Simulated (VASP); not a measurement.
# BeNi (Pm-3m) in VASP: a series of runs

BeNi is run at these levels: r2SCAN; tasks: single point, relaxation of cell and atoms.

Program: VASP 6.6.1. These are calculated values, not measurements. Logs are shortened: lines on timing, memory, paths and dates and some standing lists are left out, and cuts for length are marked.

### Step 1. The cell of the first run

The structure is cubic, space group Pm-3m (No. 221). The conventional cell has a = 2.588 Å, b = 2.588 Å, c = 2.588 Å, α = 90.00°, β = 90.00°, γ = 90.00°. Be (site symmetry m-3m) has 8 Ni at 2.24 Å and 6 Be at 2.59 Å within 3.0 Å. Within 3.0 Å of Ni (site symmetry m-3m) lie 8 Be at 2.24 Å and 6 Ni at 2.59 Å.

### Step 2. Single point, r2SCAN

Input file POSCAR:

```
BeNi
1.0
    2.5884271084      0.0000000000      0.0000000000
    0.0000000000      2.5884271084      0.0000000000
    0.0000000000      0.0000000000      2.5884271084
Be Ni
1 1
Direct
    0.0000000000      0.0000000000      0.0000000000
    0.5000000000      0.5000000000      0.5000000000
```

Input file INCAR.step1:

```
PREC = Accurate
ENCUT = 520
ISMEAR = -1
SIGMA = 0.08
LREAL = False
LASPH = True
NELM = 60
NBANDS = 13
GGA = PE
ALGO = Normal
EDIFF = 1E-4
LWAVE = True
LCHARG = False
```

Input file INCAR.step2:

```
PREC = Accurate
ENCUT = 520
EDIFF = 1E-7
ISMEAR = -1
SIGMA = 0.08
LREAL = False
LASPH = True
NELM = 60
ALGO = Normal
ISIF = 2
LWAVE = False
LCHARG = True
METAGGA = R2SCAN
LMIXTAU = True
LELF = True
LVHAR = True
NBANDS = 13
ISTART = 1
```

Input file KPOINTS:

```
Automatic mesh
0
Gamma
  12 12 12
```

Potentials or basis: VASP PAW PBE potentials, release 64 (Be, Ni).

Launch:

```console
$ cat potpaw_PBE.64/Be/POTCAR potpaw_PBE.64/Ni/POTCAR > POTCAR
$ cp INCAR.step1 INCAR
$ mpirun -np 1 vasp_std > vasp.out
$ cp INCAR.step2 INCAR
$ mpirun -np 1 vasp_std > vasp.out
```

OUTCAR:

```text
PREC = Accurate
   ENCUT = 520
   EDIFF = 1E-7
   ISMEAR = -1
   LREAL = False
   LASPH = True
   NELM = 60
   ISIF = 2
   METAGGA = R2SCAN
   ISTART = 1

 ion  position               nearest neighbor table
   1  0.000  0.000  0.000-   2 2.24   2 2.24   2 2.24   2 2.24   2 2.24   2 2.24   2 2.24   2 2.24

   2  0.500  0.500  0.500-   1 2.24   1 2.24   1 2.24   1 2.24   1 2.24   1 2.24   1 2.24   1 2.24

  LATTYP: Found a simple cubic cell.
 ALAT       =     2.5884271084

  Lattice vectors:

 A1 = (   2.5884271084,   0.0000000000,   0.0000000000)
 A2 = (   0.0000000000,   2.5884271084,   0.0000000000)
 A3 = (   0.0000000000,   0.0000000000,   2.5884271084)

Analysis of symmetry for initial positions (statically):
=====================================================================
 Subroutine PRICEL returns:
 Original cell was already a primitive cell.

 Routine SETGRP: Setting up the symmetry group for a
 simple cubic supercell.

 Subroutine GETGRP returns: Found 48 space group operations
 (whereof 48 operations were pure point group operations)
 out of a pool of 48 trial point group operations.

The static configuration has the point symmetry O_h .

Analysis of symmetry for dynamics (positions and initial velocities):
=====================================================================
 Subroutine PRICEL returns:
 Original cell was already a primitive cell.

 Routine SETGRP: Setting up the symmetry group for a
 simple cubic supercell.

 Subroutine GETGRP returns: Found 48 space group operations
 (whereof 48 operations were pure point group operations)
 out of a pool of 48 trial point group operations.

The dynamic configuration has the point symmetry O_h .

 Subroutine INISYM returns: Found 48 space group operations
 (whereof 48 operations are pure point group operations),
 and found     1 'primitive' translations

----------------------------------------------------------------------------------------

                                     Primitive cell

  volume of cell :      17.3423

  direct lattice vectors                    reciprocal lattice vectors
     2.588427108  0.000000000  0.000000000     0.386335005  0.000000000  0.000000000
     0.000000000  2.588427108  0.000000000     0.000000000  0.386335005  0.000000000
     0.000000000  0.000000000  2.588427108     0.000000000  0.000000000  0.386335005

  length of vectors
     2.588427108  2.588427108  2.588427108     0.386335005  0.386335005  0.386335005

  position of ions in fractional coordinates (direct lattice)
     0.000000000  0.000000000  0.000000000
[... 88 lines left out ...]
   PSTRESS=    0.0 pullay stress
   NELECT =      12.0000    total number of electrons
   NUPDOWN=      -1.0000    fix difference up-down
   EMIN   =  10.00;   EMAX   =-10.00  energy-range for DOS
   EFERMI =   0.00;   METHOD = LEGACY
   ISMEAR =    -1;   SIGMA  =   0.08  broadening in eV -4-tet -1-fermi 0-gaus
   EFERMI_NEDOS =   21; number of points for ismear=-14 and -15
   IALGO  =     38    algorithm
   IMIX   =      4    mixing-type and parameters
     AMIX     =   0.40;   BMIX     =  1.00
     AMIX_MAG =   1.60;   BMIX_MAG =  1.00
  volume/ion in A,a.u.               =       8.67        58.52
  Fermi-wavevector in a.u.,A,eV,Ry     =   1.447991  2.736307 28.527050  2.096679
  Thomas-Fermi vector in A             =   2.565883
   LORBIT       =      0    0 simple, 1 ext, 2 COOP (PROOUT), +10 PAW based schemes
   METAGGA = R2SCAN    functional components
   LHFCALC =     F    Hartree Fock is set to
   AEXX    =    0.0000 exact exchange contribution
   IVDW    =     0    specifies the selected vdW correction
   LEPSILON=     F    determine dielectric tensor
   LRPA    =     F    only Hartree local field effects (RPA)
 non-spin polarized calculation
  energy-cutoff  :      520.00
  volume of cell :       17.34
 maximum number of plane-waves:       480
 NGX is ok and might be reduce to    20
   NGX =  9   NGY =  9   NGZ =  9

 number of electron      12.0000018 magnetization

 Free energy of the ion-electron system (eV)
  ---------------------------------------------------
  ext. energy  EPLUGINS =         0.00000000
  ---------------------------------------------------
  free energy    TOTEN  =       -17.22836561 eV

  energy without entropy =      -17.20943366  energy(sigma->0) =      -17.21889963

 E-fermi :   9.1260     XC(G=0): -13.5802

 val. band max:        9.0763124926   @ k =   0.5000   0.2500   0.0000
 cond. band min:       9.1288328941   @ k =   0.5000   0.2500   0.0833
 fundamental gap:      0.0525204015
 Fermi energy:         9.1260012102

 k-point     1 :       0.0000    0.0000    0.0000
  band No.  band energies     occupation
      1      -1.9685      2.00000
      2       5.3924      2.00000
      3       5.3924      2.00000
      4       7.6615      2.00000
      5       7.6615      2.00000
      6       7.6615      2.00000
      7      16.7165      0.00000
      8      16.7165      0.00000
      9      16.7165      0.00000
     10      23.8892      0.00000
     11      23.8892      0.00000
     12      31.4140      0.00000
     13      39.3614      0.00000
[... 354 lines left out ...]
  band No.  band energies     occupation
      1       3.2348      2.00000
      2       4.7555      2.00000
      3       6.3583      2.00000
      4       6.7342      2.00000
      5       6.9406      2.00000
      6       7.1599      2.00000
      7       9.3451      0.12152
      8      15.3757      0.00000
      9      17.8407      0.00000
     10      21.9269      0.00000
     11      29.1689      0.00000
     12      30.4475      0.00000
     13      30.8887      0.00000

 [... further k-points ...]

------------------------ aborting loop because EDIFF is reached ----------------------------------------

  FORCE on cell =-STRESS in cart. coord.  units (eV):
  Direction    XX          YY          ZZ          XY          YZ          ZX
  --------------------------------------------------------------------------------------
  -------------------------------------------------------------------------------------
  Total        0.0456592      0.0456592      0.0456592     -0.0000000     -0.0000000     -0.0000000
  in kB        4.2182334      4.2182334      4.2182334     -0.0000000     -0.0000000     -0.0000000
  external PRESSURE =       4.2182334 kB  Pullay stress =       0.0000000 kB

 VOLUME and BASIS-vectors are now :
 -----------------------------------------------------------------------------
  energy-cutoff  :      520.00
  volume of cell :       17.34
      direct lattice vectors                 reciprocal lattice vectors
     2.588427108  0.000000000  0.000000000     0.386335005  0.000000000  0.000000000
     0.000000000  2.588427108  0.000000000     0.000000000  0.386335005  0.000000000
     0.000000000  0.000000000  2.588427108     0.000000000  0.000000000  0.386335005

 POSITION                                       TOTAL-FORCE (eV/Angst)
 -----------------------------------------------------------------------------------
      0.00000      0.00000      0.00000         0.000000      0.000000      0.000000
      1.29421      1.29421      1.29421         0.000000      0.000000      0.000000
 -----------------------------------------------------------------------------------
    total drift:                               -0.000000      0.000000     -0.000000

  FREE ENERGIE OF THE ION-ELECTRON SYSTEM (eV)
  ---------------------------------------------------
  free  energy   TOTEN  =       -17.2283656056 eV

  energy  without entropy=      -17.2094336611  energy(sigma->0) =      -17.21889963
```

OUTCAR.step1:

```text
PREC = Accurate
   ENCUT = 520
   ISMEAR = -1
   LREAL = False
   LASPH = True
[... 606 lines left out ...]
      0.00000      0.00000      0.00000         0.000000      0.000000      0.000000
      1.29421      1.29421      1.29421         0.000000      0.000000      0.000000
 -----------------------------------------------------------------------------------
    total drift:                               -0.000000      0.000000     -0.000000

  FREE ENERGIE OF THE ION-ELECTRON SYSTEM (eV)
  ---------------------------------------------------
  free  energy   TOTEN  =       -10.1721763815 eV

  energy  without entropy=      -10.1517135252  energy(sigma->0) =      -10.16194495
```

Run time: 50 s. Hardware: 1 thread of Intel Xeon Platinum 8259CL at 2.50GHz (Skylake/Cascade Lake), shared host; peak memory 0.14 GiB.

What came out:

```
Free energy            : -17.2284 eV
Pressure               : 0.4 GPa
Band gap on the k mesh : zero (bands 6 and 7 overlap by 6.71 eV)
```

Levels at points of the mesh, in eV from the Fermi level:
```tsv
k point	band 2	band 3	band 4	band 5	band 6	band 7	band 8	band 9	band 10	band 11
(0.00, 0.00, 0.00)	-3.73	-3.73	-1.46	-1.46	-1.46	7.59	7.59	7.59	14.76	14.76
(0.50, 0.00, 0.00)	-5.35	-3.27	-2.52	-2.52	-1.38	0.05	12.62	12.62	15.66	17.72
(0.50, 0.50, 0.00)	-3.40	-2.26	-2.26	-2.13	-2.13	-0.73	5.28	6.15	13.15	20.60
(0.50, 0.50, 0.50)	-4.93	-4.93	-0.69	-0.69	5.98	5.98	5.98	6.39	6.39	6.39
```

Caveat: the PAW data sets were made with another functional, which shifts forces and pressure a little.

### Step 3. Relaxation of cell and atoms, r2SCAN

Input file POSCAR:

```
BeNi
1.0
    2.5869995900      0.0000000000      0.0000000000
    0.0000000000      2.5869995900      0.0000000000
    0.0000000000      0.0000000000      2.5869995900
Be Ni
1 1
Direct
    0.0000000000      0.0000000000      0.0000000000
    0.5000000000      0.5000000000      0.5000000000
```

Input file INCAR.step1:

```
  PREC = Accurate
  ENCUT = 600
  ISMEAR = -1
  SIGMA = 0.08
  LREAL = False
  LASPH = True
  NELM = 100
  GGA = PE
  ALGO = Normal
  EDIFF = 1E-4
  LWAVE = True
  LCHARG = False
```

Input file INCAR.step2:

```
  PREC = Accurate
  ENCUT = 600
  EDIFF = 1E-7
  ISMEAR = -1
  SIGMA = 0.08
  LREAL = False
  LASPH = True
  NELM = 100
  ALGO = Normal
  ISIF = 3
  LWAVE = False
  LCHARG = False
  METAGGA = R2SCAN
  LMIXTAU = True
  IBRION = 2
  NSW = 100
  EDIFFG = -0.002
  ISTART = 1
```

KPOINTS is that of step 2.

Potentials or basis: VASP PAW PBE potentials, release 64 (Be, Ni).

Launch:

```console
$ cat potpaw_PBE.64/Be/POTCAR potpaw_PBE.64/Ni/POTCAR > POTCAR
$ cp INCAR.step1 INCAR
$ mpirun -np 1 vasp_std > vasp.out
$ cp INCAR.step2 INCAR
$ mpirun -np 1 vasp_std > vasp.out
```

It took 99 s on 1 thread of Intel Xeon Platinum 8259CL at 2.50GHz (Skylake/Cascade Lake), shared host; peak memory 0.16 GiB.

The run converged. Its results:

| Quantity | Value |
| --- | --- |
| Free energy | -17.2288 eV |
| Relaxed volume | 8.68 Å³/atom |
| Relaxed cell | a = 2.589 Å, b = 2.589 Å, c = 2.589 Å, α = 90.00°, β = 90.00°, γ = 90.00° |
| Space group after relaxing (to 0.1 Å) | Pm-3m (No. 221) |
| Energy gained by relaxing | 0.0 meV/atom |
| Ionic steps | 3 |
| Pressure after relaxing | 0.0 GPa |
| Band gap on the k mesh | zero (bands 6 and 7 overlap by 6.71 eV) |

Final structure:
```yaml
crystal:
  lattice:
    - [2.58945, 0.00000, 0.00000]
    - [0.00000, 2.58945, 0.00000]
    - [0.00000, 0.00000, 2.58945]
  atoms:
    - { symbol: Be, position: [0.00000, 0.00000, 0.00000] }
    - { symbol: Ni, position: [0.50000, 0.50000, 0.50000] }
```

Levels at points of the mesh, in eV from the Fermi level:
```
           k point  band 2  band 3  band 4  band 5  band 6  band 7  band 8  band 9  band 10
(0.00, 0.00, 0.00)   -3.73   -3.73   -1.46   -1.46   -1.46    7.59    7.59    7.59    14.75
(0.50, 0.00, 0.00)   -5.35   -3.26   -2.51   -2.51   -1.37    0.05   12.61   12.61    15.65
(0.50, 0.50, 0.00)   -3.39   -2.25   -2.25   -2.13   -2.13   -0.73    5.27    6.14    13.14
(0.50, 0.50, 0.50)   -4.92   -4.92   -0.69   -0.69    5.98    5.98    5.98    6.38     6.38
```

Caveat: the PAW data sets were made with another functional, which shifts forces and pressure a little. Spin polarisation is off, so any magnetic state and its effect on volume and gap are missing.

The gap in the log of VASP goes by the Fermi energy; the results here count the filled bands.